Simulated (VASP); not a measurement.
Wanted: the native input for a VASP 6.6.1 run.

```
Task                   : single point
Functional             : PBEsol
Potentials or basis    : VASP PAW PBE potentials, release 64 (Sc_sv, Pd)
Cutoff                 : 520 eV
k mesh                 : 14 × 14 × 14
Occupations            : gaussian, width 0.15 eV
Spin                   : no spin polarisation
Dipole correction      : no
Further INCAR settings : ALGO = Fast; EDIFF = 1e-06; NBANDS = 18
```

The structure of ScPd lies in POSCAR:

```
ScPd
1.0
    3.2830000000      0.0000000000      0.0000000000
    0.0000000000      3.2830000000      0.0574525000
    0.0000000000      0.0574525000      3.2830000000
Sc Pd
1 1
Direct
    0.5000000000      0.5000000000      0.5000000000
    0.0000000000      0.0000000000      0.0000000000
```

This cell differs from its parent crystal: strain +0.0350 x Voigt [0, 0, 0, 1, 0, 0].

These files were run (other wordings do the same):

INCAR

```
SYSTEM = ScPd
  PREC = Accurate
  ENCUT = 520
  EDIFF = 1E-6
  ISMEAR = 0
  SIGMA = 0.15
  LREAL = .False.
  LASPH = .True.
  NELM = 60
  ALGO = Fast
  ISIF = 2
  LWAVE = .False.
  LCHARG = .False.
  GGA = PS
  NBANDS = 18
```

KPOINTS

```
regular mesh
0
Gamma
  14 14 14
  0 0 0
```

Potentials or basis: VASP PAW PBE potentials, release 64 (Sc_sv, Pd).

Launch:

```bash
$ cat potpaw_PBE.64/Sc_sv/POTCAR potpaw_PBE.64/Pd/POTCAR > POTCAR
$ mpirun -np 1 vasp_std > vasp.out
```

Results of the run:

| Property | Result |
| --- | --- |
| Pressure | -1.6 GPa |
| Band gap on the k mesh | zero (an odd number of electrons rules out a gap without spin polarisation) |

Caveat: the cell differs from its parent crystal (strain +0.0350 x Voigt [0, 0, 0, 1, 0, 0]); the PAW data sets were made with another functional, which shifts forces and pressure a little.

Run time: 2.6 min on 1 thread of Intel(R) Xeon(R) Platinum 8259CL CPU @ 2.50GHz (Skylake/Cascade Lake), with other jobs on the host, peak memory 0.39 GiB.
